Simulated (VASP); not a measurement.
# CdAg (Amm2) in VASP: notebook, part 2 of 2

VASP 6.6.1. The steps go on from the part before.

**3. Single point, PBEsol**

This run uses another cell than the first one, of 10.43 Å³/atom.

File INCAR:

```
PREC = Accurate
ENCUT = 630
EDIFF = 1E-6
ISMEAR = -1
SIGMA = 0.05
LREAL = False
LASPH = True
NELM = 120
ALGO = Normal
ISIF = 2
LWAVE = False
LCHARG = False
GGA = PS
NBANDS = 26
GGA_COMPAT = False
```

File KPOINTS:

```
regular mesh
0
Gamma
  8 14 14
```

File POSCAR:

```
CdAg
1.0
    3.9807279192      0.0000000000      0.0000000000
    0.0000000000      1.2310116498      2.1281903801
    0.0000000000     -1.2310116498      2.1281903801
Cd Ag
1 1
Direct
    0.5000000000      0.6669509239      0.6669509239
    0.0000000000      0.3330490761      0.3330490761
```

Potentials or basis: VASP PAW PBE potentials, release 64 (Cd_sv_GW, Ag_sv_GW).

Started as:

```
$ cat potpaw_PBE.64/Cd_sv_GW/POTCAR potpaw_PBE.64/Ag_sv_GW/POTCAR > POTCAR
$ mpirun -np 1 vasp_std > vasp.out
```

OUTCAR:

```text
PREC = Accurate
   ENCUT = 630
   EDIFF = 1E-6
   ISMEAR = -1
   LREAL = False
   LASPH = True
   NELM = 120
   ISIF = 2
   GGA = PS

 ion  position               nearest neighbor table
   1  0.500  0.667  0.667-   2 2.44   2 2.44   2 2.44   2 2.44   2 2.45   2 2.45
   2  0.000  0.333  0.333-   1 2.44   1 2.44   1 2.44   1 2.44   1 2.45   1 2.45

  LATTYP: Found a base centered orthorhombic cell.
 ALAT       =     2.4620232996
 B/A-ratio  =     1.7288141671
 C/A-ratio  =     1.6168522531

  Lattice vectors:

 A1 = (   0.0000000000,   1.2310116498,  -2.1281903801)
 A2 = (   0.0000000000,   1.2310116498,   2.1281903801)
 A3 = (   3.9807279192,   0.0000000000,   0.0000000000)

Analysis of symmetry for initial positions (statically):
=====================================================================
 Subroutine PRICEL returns:
 Original cell was already a primitive cell.

 Routine SETGRP: Setting up the symmetry group for a
 base centered orthorhombic supercell.

 Subroutine GETGRP returns: Found  4 space group operations
 (whereof  4 operations were pure point group operations)
 out of a pool of  8 trial point group operations.

The static configuration has the point symmetry C_2v.

Analysis of symmetry for dynamics (positions and initial velocities):
=====================================================================
 Subroutine PRICEL returns:
 Original cell was already a primitive cell.

 Routine SETGRP: Setting up the symmetry group for a
 base centered orthorhombic supercell.

 Subroutine GETGRP returns: Found  4 space group operations
 (whereof  4 operations were pure point group operations)
 out of a pool of  8 trial point group operations.

The dynamic configuration has the point symmetry C_2v.

 Subroutine INISYM returns: Found  4 space group operations
 (whereof  4 operations are pure point group operations),
 and found     1 'primitive' translations

----------------------------------------------------------------------------------------

                                     Primitive cell

  volume of cell :      20.8576

  direct lattice vectors                    reciprocal lattice vectors
     3.980727919  0.000000000  0.000000000     0.251210336  0.000000000  0.000000000
     0.000000000  1.231011650  2.128190380     0.000000000  0.406169999  0.234941387
     0.000000000 -1.231011650  2.128190380     0.000000000 -0.406169999  0.234941387

  length of vectors
     3.980727919  2.458573565  2.458573565     0.251210336  0.469224385  0.469224385

  position of ions in fractional coordinates (direct lattice)
     0.500000000  0.666950924  0.666950924
     0.000000000  0.333049076  0.333049076

  ion indices of the primitive-cell ions
   primitive index   ion index
                 1           1
                 2           2

----------------------------------------------------------------------------------------

 KPOINTS: regular mesh

Automatic generation of k-mesh.
 Grid dimensions read from file:
 generate k-points for:    8   14   14

 Generating k-lattice:

  Cartesian coordinates                     Fractional coordinates (reciprocal lattice)
     0.031401292  0.000000000  0.000000000     0.125000000  0.000000000  0.000000000
     0.000000000  0.029012143  0.016781528     0.000000000  0.071428571  0.000000000
     0.000000000 -0.029012143  0.016781528     0.000000000  0.000000000  0.071428571

  Length of vectors
     0.031401292  0.033516027  0.033516027

  Shift w.r.t. Gamma in fractional coordinates (k-lattice)
     0.000000000  0.000000000  0.000000000

 Subroutine IBZKPT returns following result:
 ===========================================

 Found    285 irreducible k-points:

 Following reciprocal coordinates:
            Coordinates               Weight
  0.000000  0.000000  0.000000      1.000000
  0.125000  0.000000  0.000000      2.000000
  0.250000  0.000000  0.000000      2.000000
  0.375000  0.000000  0.000000      2.000000
  0.500000  0.000000  0.000000      1.000000
  0.000000  0.071429  0.000000      4.000000
[... 16 lines left out ...]
  0.250000  0.285714  0.000000      8.000000
  0.375000  0.285714  0.000000      8.000000
 [... further k-points ...]
   k-points           NKPTS =    285   k-points in BZ     NKDIM =    285   number of bands    NBANDS=     26
   number of dos      NEDOS =    301   number of ions     NIONS =      2
   total plane-waves  NPLWV =  14400
   dimension x,y,z NGX =    36 NGY =   20 NGZ =   20
   dimension x,y,z NGXF=    72 NGYF=   40 NGZF=   40
   ions per type =               1   1
   NGX,Y,Z   is equivalent  to a cutoff of  15.03, 13.52, 13.52 a.u.
   NGXF,Y,Z  is equivalent  to a cutoff of  30.07, 27.05, 27.05 a.u.
 SYSTEM =  unknown system
   PREC   = accura    normal or accurate (medium, high low for compatibility)
   ISTART =      0    job   : 0-new  1-cont  2-samecut
   ICHARG =      2    charge: 1-file 2-atom 10-const
   ISPIN  =      1    spin polarized calculation?
   LNONCOLLINEAR =      F non collinear calculations
   LSORBIT =      F    spin-orbit coupling
   LASPH  =      T    aspherical Exc in radial PAW
   ENCUT  =  630.0 eV  46.30 Ry    6.80 a.u.   8.15  5.03  5.03*2*pi/ulx,y,z
   NELM   =    120;   NELMIN=  2; NELMDL= -5     # of ELM steps
   EDIFF  = 0.1E-05   stopping-criterion for ELM
   LREAL  =      F    real-space projection
   EDIFFG = 0.1E-04   stopping-criterion for IOM
   NSW    =      0    number of steps for IOM
   IBRION =     -1    ionic relax: 0-MD 1-quasi-New 2-CG
   NFREE  =      0    steps in history (QN), initial steepest desc. (CG)
   ISIF   =      2    stress and relaxation
   ISYM   =      2    0-nonsym 1-usesym 2-fastsym
   POTIM  = 0.5000    time-step for ionic-motion
   TEBEG  =    0.0;   TEEND  =   0.0 temperature during run
   PSTRESS=    0.0 pullay stress
   NELECT =      39.0000    total number of electrons
   NUPDOWN=      -1.0000    fix difference up-down
   EMIN   =  10.00;   EMAX   =-10.00  energy-range for DOS
   EFERMI =   0.00;   METHOD = LEGACY
   ISMEAR =    -1;   SIGMA  =   0.05  broadening in eV -4-tet -1-fermi 0-gaus
   EFERMI_NEDOS =   21; number of points for ismear=-14 and -15
   IALGO  =     38    algorithm
   IMIX   =      4    mixing-type and parameters
     AMIX     =   0.40;   BMIX     =  1.00
     AMIX_MAG =   1.60;   BMIX_MAG =  1.00
  volume/ion in A,a.u.               =      10.43        70.38
  Fermi-wavevector in a.u.,A,eV,Ry     =   2.016855  3.811303 55.344469  4.067704
  Thomas-Fermi vector in A             =   3.028246
   LORBIT       =      0    0 simple, 1 ext, 2 COOP (PROOUT), +10 PAW based schemes
   GGA     = PS    functional components
   LHFCALC =     F    Hartree Fock is set to
   AEXX    =    0.0000 exact exchange contribution
   IVDW    =     0    specifies the selected vdW correction
   LEPSILON=     F    determine dielectric tensor
   LRPA    =     F    only Hartree local field effects (RPA)
 non-spin polarized calculation
  energy-cutoff  :      630.00
  volume of cell :       20.86
 maximum number of plane-waves:       772
 NGX is ok and might be reduce to    36
   NGX = 17   NGY =  9   NGZ =  9

 number of electron      38.9999999 magnetization

 Free energy of the ion-electron system (eV)
  ---------------------------------------------------
  ext. energy  EPLUGINS =         0.00000000
  ---------------------------------------------------
  free energy    TOTEN  =         3.83231035 eV

  energy without entropy =        3.83504976  energy(sigma->0) =        3.83368006

 E-fermi :  17.2736     XC(G=0): -16.1659

 val. band max:       17.1654617541   @ k =   0.1250   0.5000   0.5000
 cond. band min:      17.3130877387   @ k =   0.1250  -0.2143   0.0714
 fundamental gap:      0.1476259846
 Fermi energy:        17.2736493340

 k-point     1 :       0.0000    0.0000    0.0000
  band No.  band energies     occupation
      1     -88.2754      2.00000
      2     -77.7377      2.00000
      3     -49.3945      2.00000
      4     -49.1573      2.00000
      5     -49.1560      2.00000
      6     -41.3893      2.00000
[... 18 lines left out ...]
     25      38.5165      0.00000
     26      38.5963      0.00000

 k-point     2 :       0.1250    0.0000    0.0000
  band No.  band energies     occupation
      1     -88.2754      2.00000
      2     -77.7378      2.00000
      3     -49.3919      2.00000
      4     -49.1573      2.00000
      5     -49.1560      2.00000
      6     -41.3942      2.00000
[... 18 lines left out ...]
     25      37.6056      0.00000
[... 608 lines left out ...]
     25      32.9764      0.00000
     26      35.4696      0.00000

 k-point    24 :       0.3750    0.2857    0.0000
  band No.  band energies     occupation
      1     -88.2319      2.00000
      2     -77.6719      2.00000
      3     -49.4783      2.00000
      4     -49.3378      2.00000
      5     -49.2337      2.00000
      6     -41.3482      2.00000
[... 18 lines left out ...]
     25      33.1664      0.00000
     26      35.1517      0.00000

 [... further k-points ...]
[... 5 lines left out ...]
  --------------------------------------------------------------------------------------
  -------------------------------------------------------------------------------------
  Total       31.1258987     31.0872394     31.1925395      0.0000000      0.0000000      0.0000000
  in kB     2390.9327030   2387.9630934   2396.0517152      0.0000000      0.0000000      0.0000000
  external PRESSURE =    2391.6491706 kB  Pullay stress =       0.0000000 kB

 VOLUME and BASIS-vectors are now :
 -----------------------------------------------------------------------------
  energy-cutoff  :      630.00
  volume of cell :       20.86
      direct lattice vectors                 reciprocal lattice vectors
     3.980727919  0.000000000  0.000000000     0.251210336  0.000000000  0.000000000
     0.000000000  1.231011650  2.128190380     0.000000000  0.406169999  0.234941387
     0.000000000 -1.231011650  2.128190380     0.000000000 -0.406169999  0.234941387

 POSITION                                       TOTAL-FORCE (eV/Angst)
 -----------------------------------------------------------------------------------
      1.99036      0.00000      2.83880         0.000000      0.000000      0.000777
      0.00000      0.00000      1.41758         0.000000      0.000000     -0.000777
 -----------------------------------------------------------------------------------
    total drift:                                0.000000     -0.000000     -0.000053

  FREE ENERGIE OF THE ION-ELECTRON SYSTEM (eV)
  ---------------------------------------------------
  free  energy   TOTEN  =         3.8323103544 eV

  energy  without entropy=        3.8350497607  energy(sigma->0) =        3.83368006
```

stdout:

```text
POSCAR found type information on POSCAR CdAg
 POSCAR found :  2 types and       2 ions
 scaLAPACK will be used
 -----------------------------------------------------------------------------
|                                                                             |
|                                                                             |
|     You enforced a specific xc type in the INCAR file but a different       |
|     I HOPE YOU KNOW WHAT YOU ARE DOING!                                     |
|                                                                             |
 -----------------------------------------------------------------------------

 LDA part: xc-table for (Slater+PW92), standard interpolation
 POSCAR, INCAR and KPOINTS ok, starting setup
 FFT: planning ... GRIDC
 FFT: planning ... GRID_SOFT
 FFT: planning ... GRID
 WAVECAR not read
 entering main loop
```

It took 2.9 min on 1 thread of AMD EPYC 7R43 (Zen 3), shared host; peak memory 0.34 GiB.

What came out:

- Free energy: 3.8323 eV
- Pressure: 239.2 GPa
- Band gap on the k mesh: zero (an odd number of electrons rules out a gap without spin polarisation)

Stress tensor (GPa, compression positive):
```
239.09   0.00   0.00
  0.00 238.80   0.00
  0.00   0.00 239.61
```

Levels at points of the mesh, in eV from the Fermi level:
```csv
k point,band 18,band 19,band 20,band 21,band 22,band 23
"(0.00, 0.00, 0.00)",-5.99,-5.99,-4.59,4.08,13.31,15.96
"(0.50, 0.00, 0.00)",-7.89,-6.07,-6.06,11.38,12.37,14.29
"(0.00, 0.50, 0.00)",-4.40,-2.99,0.08,6.80,6.89,10.14
"(0.50, 0.50, 0.00)",-4.39,-3.46,-1.89,4.16,5.93,13.87
"(0.00, 0.50, 0.50)",-4.39,-2.98,0.11,6.80,6.88,10.08
"(0.50, 0.50, 0.50)",-4.38,-3.42,-1.85,4.18,5.95,13.89
```

Caveat: the cell stands under pressure; the PAW data sets were made with another functional, which shifts forces and pressure a little.

The gap in the log of VASP goes by the Fermi energy; the results here count the filled bands.